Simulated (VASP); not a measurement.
# SrCo2As2: structure and properties in VASP

Aim: relax SrCo2As2 with AM05, compute its properties on that cell and hold them against experiment. The steps: full relaxation (AM05), second relaxation, density, ELF and potential (AM05), bands along the symmetry lines (AM05), density of states (AM05), vibrations at Γ (AM05) and field gradients at the nuclei (AM05). The start is a computed cell from the Materials Project.

Main program and level: VASP 6.6.1; AM05, spin-polarised from a ferromagnetic start; plane waves and PAW (Sr_sv, Co, As).

Experimental background.

“KCo2As2: A New Portal for the Physics of High-Purity Metals” (2022, arxiv:2201.10325) quotes from earlier work for SrCo2As2, ThCr2Si2-type body-centred tetragonal (bulk crystal): lattice constant a 3.9466 ± 0.0002 Å [literature value quoted from an earlier report]; lattice constant c 11.773 ± 0.001 Å [literature value quoted from an earlier report].

## 1. Set-up

Before any relaxation, the start is as follows. Symmetry: I4/mmm, No. 139, tetragonal system. The conventional cell has a = 3.982 Å, b = 3.982 Å, c = 11.449 Å, α = 90.00°, β = 90.00°, γ = 90.00°. Nearest to Sr lie 8 As at 3.29 Å and 8 Co at 3.49 Å. Nearest to Co lie 4 As at 2.30 Å and 4 Co at 2.82 Å and 4 Sr at 3.49 Å. Nearest to As lie 4 Co at 2.30 Å and 4 Sr at 3.29 Å. Farther neighbours are not listed.

## 2. Full relaxation (AM05)

The start need not lie at this functional's minimum. ISIF = 3 frees volume, shape and positions, and EDIFFG sets the threshold on forces and stress at which the search stops. AM05 is built from the electron gas and the surface model, and does well on lattice constants.

File INCAR:

```
SYSTEM = SrCo2As2
PREC = Accurate
ENCUT = 400
EDIFF = 1E-06
NELM = 100
ISMEAR = 1
SIGMA = 0.2
LREAL = .FALSE.
ALGO = Normal
GGA = AM
NBANDS = 27
ISPIN = 2
MAGMOM = 0 2 2 0 0
LMAXMIX = 4
LORBIT = 11
LWAVE = .FALSE.
LCHARG = .FALSE.
KPAR = 4
IBRION = 2
NSW = 60
ISIF = 3
EDIFFG = -0.01
```

File POSCAR:

```
SrCo2As2
1.0
   -1.9907572976      1.9907572976      5.7243631815
    1.9907572976     -1.9907572976      5.7243631815
    1.9907572976      1.9907572976     -5.7243631815
Sr Co As
1 2 2
Direct
    0.0000000000      0.0000000000      0.0000000000
    0.7500000000      0.2500000000      0.5000000000
    0.2500000000      0.7500000000      0.5000000000
    0.3513547100      0.3513547100      0.0000000000
    0.6486452900      0.6486452900      0.0000000000
```

File KPOINTS:

```
Automatic mesh
0
Gamma
7 7 7
0 0 0
```

PAW data sets: Sr_sv, Co and As (PBE family, release 64).

Started as:

```
mpirun -np 4 vasp_std
```

The log of the run:

```text
[banner, memory and clock lines left out]
running    4 mpi-ranks, on    1 nodes
 distrk:  each k-point on    1 cores,    4 groups
 distr:  one band on    1 cores,    1 groups

 POSCAR found type information on POSCAR SrCoAs
 POSCAR found :  3 types and       5 ions
|                                                                             |
|               ----> ADVICE to this user running VASP <----                  |
|                                                                             |
|     You enforced a specific xc type in the INCAR file but a different       |
|     [... a line on the potential file left out ...]
|     I HOPE YOU KNOW WHAT YOU ARE DOING!                                     |
|                                                                             |

 LDA part: xc-table for (Slater+PW92), standard interpolation
 POSCAR, INCAR and KPOINTS ok, starting setup
 FFT: planning ... GRIDC
 FFT: planning ... GRID_SOFT
 FFT: planning ... GRID
 WAVECAR not read
 entering main loop
       N       E                     dE             d eps       ncg     rms          rms(c)
DAV:   1     0.244724655509E+03    0.24472E+03   -0.14294E+04  4320   0.119E+03
DAV:   2    -0.124133460860E+02   -0.25714E+03   -0.24694E+03  4362   0.299E+02
DAV:   3    -0.311496915887E+02   -0.18736E+02   -0.18229E+02  5465   0.909E+01
DAV:   4    -0.318923678357E+02   -0.74268E+00   -0.73808E+00  7082   0.163E+01
DAV:   5    -0.319112738170E+02   -0.18906E-01   -0.18887E-01  5916   0.211E+00    0.273E+01
DAV:   6    -0.415843610658E+02   -0.96731E+01   -0.77242E+01  5414   0.112E+02    0.325E+01
DAV:   7    -0.291830509512E+02    0.12401E+02   -0.37373E+01  5347   0.903E+01    0.760E+00
DAV:   8    -0.296220665551E+02   -0.43902E+00   -0.45911E+00  5547   0.110E+01    0.669E+00
DAV:   9    -0.294527655561E+02    0.16930E+00   -0.51142E-01  6741   0.812E+00    0.287E+00
DAV:  10    -0.294544820144E+02   -0.17165E-02   -0.41547E-02  6042   0.137E+00    0.178E+00
DAV:  11    -0.294636876569E+02   -0.92056E-02   -0.21808E-02  6172   0.152E+00    0.446E-01
DAV:  12    -0.294635096708E+02    0.17799E-03   -0.56470E-03  5966   0.717E-01    0.219E-01
DAV:  13    -0.294634866184E+02    0.23052E-04   -0.31353E-04  5400   0.114E-01    0.941E-02
DAV:  14    -0.294634646154E+02    0.22003E-04   -0.48594E-05  6673   0.580E-02    0.503E-02
DAV:  15    -0.294634615783E+02    0.30370E-05   -0.30250E-05  6648   0.468E-02    0.195E-02
DAV:  16    -0.294634622564E+02   -0.67809E-06   -0.71624E-06  5829   0.173E-02
   1 F= -.29463462E+02 E0= -.29467192E+02  d E =-.294635E+02  mag=     1.2499
 curvature:   0.00 expect dE= 0.000E+00 dE for cont linesearch  0.000E+00
 trial: gam= 0.00000 g(F)=  0.505E-02 g(S)=  0.634E-01 ort = 0.000E+00 (trialstep = 0.100E+01)
 search vector abs. value=  0.684E-01
 bond charge predicted
       N       E                     dE             d eps       ncg     rms          rms(c)
DAV:   1    -0.302879857835E+02   -0.82452E+00   -0.10712E+01  4728   0.363E+01    0.884E+00
DAV:   2    -0.327517447560E+02   -0.24638E+01   -0.20054E+01  5499   0.568E+01    0.157E+01
DAV:   3    -0.294482691071E+02    0.33035E+01   -0.11086E+01  5366   0.471E+01    0.238E+00
DAV:   4    -0.295012617552E+02   -0.52993E-01   -0.83714E-01  4787   0.416E+00    0.176E+00
DAV:   5    -0.294873139419E+02    0.13948E-01   -0.44825E-02  7571   0.182E+00    0.127E+00
DAV:   6    -0.294872378439E+02    0.76098E-04   -0.58506E-03  7537   0.537E-01    0.864E-01
DAV:   7    -0.294870122430E+02    0.22560E-03   -0.45953E-03  7600   0.492E-01    0.441E-01
DAV:   8    -0.294866585592E+02    0.35368E-03   -0.15953E-03  7355   0.430E-01    0.118E-01
DAV:   9    -0.294866571304E+02    0.14288E-05   -0.22686E-04  6839   0.126E-01    0.373E-02
DAV:  10    -0.294866630729E+02   -0.59425E-05   -0.18846E-05  6071   0.345E-02    0.290E-02
DAV:  11    -0.294866641073E+02   -0.10344E-05   -0.33875E-06  5041   0.175E-02    0.162E-02
DAV:  12    -0.294866636263E+02    0.48098E-06   -0.12818E-06  3227   0.948E-03
   2 F= -.29486664E+02 E0= -.29489553E+02  d E =-.232014E-01  mag=     1.1595
[... from here on, the cycles between the ionic steps are left out ...]
   3 F= -.29489747E+02 E0= -.29492852E+02  d E =-.262852E-01  mag=     1.1842
   4 F= -.29505150E+02 E0= -.29507825E+02  d E =-.154029E-01  mag=     1.1130
   5 F= -.29508289E+02 E0= -.29510441E+02  d E =-.185417E-01  mag=     1.0493
   6 F= -.29508292E+02 E0= -.29510411E+02  d E =-.185447E-01  mag=     1.0459
   7 F= -.29508281E+02 E0= -.29510368E+02  d E =-.185331E-01  mag=     1.0422
   8 F= -.29508522E+02 E0= -.29510512E+02  d E =-.241203E-03  mag=     1.0291
   9 F= -.29508959E+02 E0= -.29510624E+02  d E =-.678335E-03  mag=     0.9881
  10 F= -.29508634E+02 E0= -.29509546E+02  d E =-.353863E-03  mag=     0.8939
  11 F= -.29509022E+02 E0= -.29510460E+02  d E =-.741412E-03  mag=     0.9610
  12 F= -.29509168E+02 E0= -.29510554E+02  d E =-.146282E-03  mag=     0.9529
  13 F= -.29509128E+02 E0= -.29510315E+02  d E =-.105645E-03  mag=     0.9298
  14 F= -.29509221E+02 E0= -.29510466E+02  d E =-.198622E-03  mag=     0.9384
  15 F= -.29509232E+02 E0= -.29510540E+02  d E =-.210042E-03  mag=     0.9460
 curvature:  -0.93 expect dE=-0.194E-03 dE for cont linesearch -0.808E-04
 ZBRENT: bisectioning
 opt :   0.4257  next Energy=   -29.509281 (dE=-0.259E-03)
 bond charge predicted
       N       E                     dE             d eps       ncg     rms          rms(c)
DAV:   1    -0.295094197461E+02   -0.18748E-03   -0.38033E-03  4622   0.565E-01    0.132E-01
DAV:   2    -0.295099413516E+02   -0.52161E-03   -0.45383E-03  5712   0.882E-01    0.241E-01
DAV:   3    -0.295092178976E+02    0.72345E-03   -0.23353E-03  5530   0.660E-01    0.306E-02
DAV:   4    -0.295092094282E+02    0.84694E-05   -0.10539E-04  5272   0.544E-02    0.282E-02
DAV:   5    -0.295092083437E+02    0.10845E-05   -0.58774E-06  6515   0.212E-02    0.208E-02
DAV:   6    -0.295092083110E+02    0.32711E-07   -0.43642E-07  2571   0.483E-03
  16 F= -.29509208E+02 E0= -.29510551E+02  d E =-.186395E-03  mag=     0.9496
 curvature:  -0.56 expect dE=-0.182E-05 dE for cont linesearch -0.198E-06
 trial: gam=-0.02129 g(F)=  0.116E-05 g(S)=  0.209E-05 ort =-0.266E-04 (trialstep = 0.313E+00)
 search vector abs. value=  0.528E-05
 reached required accuracy - stopping structural energy minimisation
```

Wall time 6 min (4 MPI ranks of Intel Xeon 6975P-C (Granite Rapids), shared host); peak memory 1.7 GiB; 24 min of CPU time.

Lines that name or quote the potential files are left out of all logs, and their timing lines are given in words.

OUTCAR, selected parts (step 2):

```text
ion  position               nearest neighbor table
   1  0.000  0.000  0.000-   5 3.29   5 3.29   5 3.29   4 3.29   5 3.29   4 3.29   4 3.29   4 3.29
                             2 3.49   3 3.49   2 3.49   3 3.49   2 3.49   2 3.49   3 3.49   3 3.49
   2  0.750  0.250  0.500-   4 2.30   5 2.30   4 2.30   5 2.30   3 2.82   3 2.82   3 2.82   3 2.82
                             1 3.49   1 3.49   1 3.49   1 3.49
   3  0.250  0.750  0.500-   4 2.30   5 2.30   4 2.30   5 2.30   2 2.82   2 2.82   2 2.82   2 2.82
                             1 3.49   1 3.49   1 3.49   1 3.49
   4  0.351  0.351  0.000-   3 2.30   2 2.30   2 2.30   3 2.30   1 3.29   1 3.29   1 3.29   1 3.29
                             1 4.02
   5  0.649  0.649  0.000-   3 2.30   2 2.30   2 2.30   3 2.30   1 3.29   1 3.29   1 3.29   1 3.29
                             1 4.02

  LATTYP: Found a body centered tetragonal cell.
 ALAT       =     3.9815145952
 C/A-ratio  =     2.8754701482

 Subroutine GETGRP returns: Found 16 space group operations
 (whereof 16 operations were pure point group operations)

The static configuration has the point symmetry D_4h.

 Found     40 irreducible k-points:

   k-points           NKPTS =     40   k-points in BZ     NKDIM =     40   number of bands    NBANDS=     27

   dimension x,y,z NGX =    42 NGY =   42 NGZ =   42
   dimension x,y,z NGXF=    84 NGYF=   84 NGZF=   84

   ENCUT  =  400.0 eV  29.40 Ry    5.42 a.u.  10.40 10.40 10.40*2*pi/ulx,y,z

   NELECT =      38.0000    total number of electrons

 k-points in reciprocal lattice and weights: Automatic mesh
   0.00000000  0.00000000  0.00000000       0.003
   0.14285714  0.00000000 -0.00000000       0.023
   0.28571429  0.00000000  0.00000000       0.023
   0.42857143  0.00000000 -0.00000000       0.023
   0.14285714  0.14285714 -0.00000000       0.023
   0.28571429  0.14285714 -0.00000000       0.047
   0.42857143  0.14285714 -0.00000000       0.047
  -0.42857143  0.14285714  0.00000000       0.047
  -0.28571429  0.14285714  0.00000000       0.047
[...]
-0.42857143  0.42857143  0.42857143       0.012
  -0.42857143 -0.42857143  0.42857143       0.006

 average (electrostatic) potential at core
       1 -34.2602       2 -81.4445       3 -81.4445       4 -47.7745       5 -47.7745

 E-fermi :   6.6187

 spin component 1
 k-point     1 :       0.0000    0.0000    0.0000
  band No.  band energies     occupation
    ...
     15       5.1603      1.00000
     16       5.5815      1.00000
     17       5.7919      1.00000
     18       5.7919      1.00000
     19       6.0266      1.00012
     20       7.2436     -0.00005
     21       8.6661     -0.00000
     22       8.6661     -0.00000
     23       9.5201     -0.00000
     24      10.0143     -0.00000
    ...

 k-point     2 :       0.1429    0.0000   -0.0000
  band No.  band energies     occupation
    ...
     15       5.1972      1.00000
     16       5.4764      1.00000
     17       5.5382      1.00000
     18       5.5992      1.00000
     19       6.3494      1.03353
     20       6.9031     -0.03093
     21       8.3671     -0.00000
     22       8.5984     -0.00000
     23       9.5646     -0.00000
     24      10.5200     -0.00000
    ...

 k-point     3 :       0.2857    0.0000    0.0000
  band No.  band energies     occupation
    ...
     15       5.1705      1.00000
     16       5.1774      1.00000
     17       5.1998      1.00000
     18       5.4218      1.00000
     19       6.4808      0.95610
     20       6.8708     -0.03527
     21       7.9461     -0.00000
     22       8.6736     -0.00000
     23       9.4741     -0.00000
     24      10.4184     -0.00000
    ...

 k-point     4 :       0.4286    0.0000   -0.0000
  band No.  band energies     occupation
    ...
     14       4.7399      1.00000
     15       4.7766      1.00000
     16       4.8633      1.00000
     17       5.0801      1.00000
     18       5.3051      1.00000
     19       6.7883     -0.00129
     20       7.1229     -0.00105
     21       7.7118     -0.00000
     22       8.0748     -0.00000
     23       9.7157     -0.00000
    ...

 k-point     5 :       0.1429    0.1429   -0.0000
  band No.  band energies     occupation
    ...
     15       5.1704      1.00000
     16       5.4003      1.00000
     17       5.4055      1.00000
     18       5.5759      1.00000
     19       6.3297      1.03002
     20       6.9446     -0.02171
     21       7.5913     -0.00000
     22       9.0250     -0.00000
     23       9.4955     -0.00000
     24      10.4879     -0.00000
    ...

 k-point     6 :       0.2857    0.1429   -0.0000
  band No.  band energies     occupation
    ...
     15       5.0226      1.00000
     16       5.1830      1.00000
     17       5.2660      1.00000
     18       5.4880      1.00000
     19       6.5463      0.78524
     20       6.6483      0.37637
     21       7.5305     -0.00000
     22       8.1310     -0.00000
     23       9.8298     -0.00000
     24      10.4318     -0.00000
    ...

  Total        0.0098907      0.0098907     -0.0045647      0.0000000      0.0000000      0.0000000
  in kB        0.1818368      0.1818368     -0.0839203      0.0000000      0.0000000      0.0000000
  external PRESSURE =       0.0932511 kB  Pullay stress =       0.0000000 kB

  energy-cutoff  :      400.00
  volume of cell :       87.15
      direct lattice vectors                 reciprocal lattice vectors
    -1.945297935  1.945297935  5.757358003     0.000000000  0.257030037  0.086845390
     1.945297935 -1.945297935  5.757358003     0.257030037  0.000000000  0.086845390
     1.945297935  1.945297935 -5.757358003     0.257030037  0.257030037  0.000000000

 POSITION                                       TOTAL-FORCE (eV/Angst)
 -----------------------------------------------------------------------------------
      0.00000      0.00000      0.00000         0.000000      0.000000     -0.000000
      0.00000      1.94530      2.87868         0.000000      0.000000      0.000000
      1.94530      0.00000      2.87868         0.000000      0.000000      0.000000
      0.00000      0.00000      4.09656        -0.000000     -0.000000     -0.003468
      0.00000      0.00000      7.41816        -0.000000     -0.000000      0.003468
 -----------------------------------------------------------------------------------
    total drift:                               -0.000000     -0.000000     -0.000000

  FREE ENERGIE OF THE ION-ELECTRON SYSTEM (eV)
  ---------------------------------------------------
  free  energy   TOTEN  =       -29.5092083110 eV

  energy  without entropy=      -29.5132374046  energy(sigma->0) =      -29.51055134

 reached required accuracy - stopping structural energy minimisation

 total charge
# of ion       s       p       d       tot
------------------------------------------
    1        2.009   5.739   0.262   8.009
    2        0.428   0.508   7.486   8.422
    3        0.428   0.508   7.486   8.422
    4        1.211   1.580   0.089   2.880
    5        1.211   1.580   0.089   2.880
--------------------------------------------------
tot          5.288   9.915  15.411  30.614

 magnetization (x)
# of ion       s       p       d       tot
------------------------------------------
    1        0.001   0.002   0.009   0.011
    2        0.007   0.001   0.444   0.453
    3        0.007   0.001   0.444   0.453
    4        0.001   0.001  -0.001   0.000
    5        0.001   0.001  -0.001   0.000
--------------------------------------------------
tot          0.017   0.005   0.895   0.917

[... 6 further parts left out ...]
```

The magnetic state follows from one typed start and may not be the lowest. LASPH is off, so gradient terms of the non-spherical density inside the spheres are left out; for open d or f shells this can shift gaps and moments. The PAW data sets were made with PBE, which is usual practice but a small mismatch for other functionals. The run keeps the 16 symmetry operations of its start, so it cannot find a distortion of lower symmetry.

Relaxation path:

```csv
step,energy less that of the first step (eV),largest force (eV/Å),pressure (GPa),volume (Å³)
1,0.0000,0.2287,-2.54,90.75
2,-0.0232,0.5359,1.68,87.01
3,-0.0263,0.4551,0.53,87.94
4,-0.0417,0.1819,0.24,87.44
5,-0.0448,0.0016,0.09,87.09
6,-0.0448,0.0102,0.02,87.08
7,-0.0448,0.0193,0.01,87.06
8,-0.0451,0.0144,0.07,87.05
9,-0.0455,0.0013,0.24,87.02
10,-0.0452,0.0397,0.49,86.96
11,-0.0456,0.0125,0.26,87.00
12,-0.0457,0.0001,0.39,87.10
13,-0.0457,0.0309,-0.18,87.39
14,-0.0458,0.0189,-0.27,87.29
15,-0.0458,0.0083,-0.15,87.20
16,-0.0457,0.0035,0.01,87.15
```

```csv
"conventional cell, symmetrised",before,after,change
a (Å),3.982,3.891,-2.3 %
b (Å),3.982,3.891,-2.3 %
c (Å),11.449,11.515,+0.6 %
volume (Å³/atom),18.15,17.43,-4.0 %
```

The atoms that moved most (Å, as changes of fractional coordinates times the final cell):

```csv
atom,dx,dy,dz,length
As4,0.000,0.000,0.051,0.051
As5,0.000,0.000,-0.051,0.051
```

The relaxed structure:

```xyz
5
Lattice="-1.9453 1.9453 5.7574 1.9453 -1.9453 5.7574 1.9453 1.9453 -5.7574" Properties=species:S:1:pos:R:3 pbc="T T T"
Sr    0.0000    0.0000    0.0000
Co    0.0000    1.9453    2.8787
Co    1.9453    0.0000    2.8787
As    0.0000    0.0000    4.0966
As    0.0000    0.0000    7.4182
```

This step gave:

* electrons: 38
* bands: 27
* irreducible k-points: 40
* symmetry operations: 16
* free energy (TOTEN): -29.51 eV
* energy at zero smearing: -29.51 eV
* Fermi energy: 6.619 eV
* pressure: 0.009325 GPa
* moment of the cell, from the last line of the log: 0.9496 μB
* metallic: yes
* SCF cycles over all ionic steps: 126

Spin moment in the PAW sphere by atom:

```csv
atom,spin moment in the PAW sphere (μB)
Sr1,0.011
Co2,0.453
Co3,0.453
As4,0.000
As5,0.000
```

It ends with a largest force of 0.003 eV/Å and a pressure of 0.01 GPa.

(Continued in part 2 of 8.)

[Lines on the potential files, build, host, timing and source positions are cut from VASP's logs without a mark.]

[Logs are printed without paths, hosts, clocks, repeated set-up lines and the standing remarks that a program may print on its own settings, such as how far it seeks lower states.]

[Hosts, paths, dates, database ids (printed as entryN), source tags and the programs' standing remarks are cut or masked in the printed files.]

[A measured line is paired with the nearest computed mode of its activity, which favours agreement.]

[In band tables of VASP the shares of atoms and orbitals are scaled to a sum of 1 inside the atoms' spheres.]
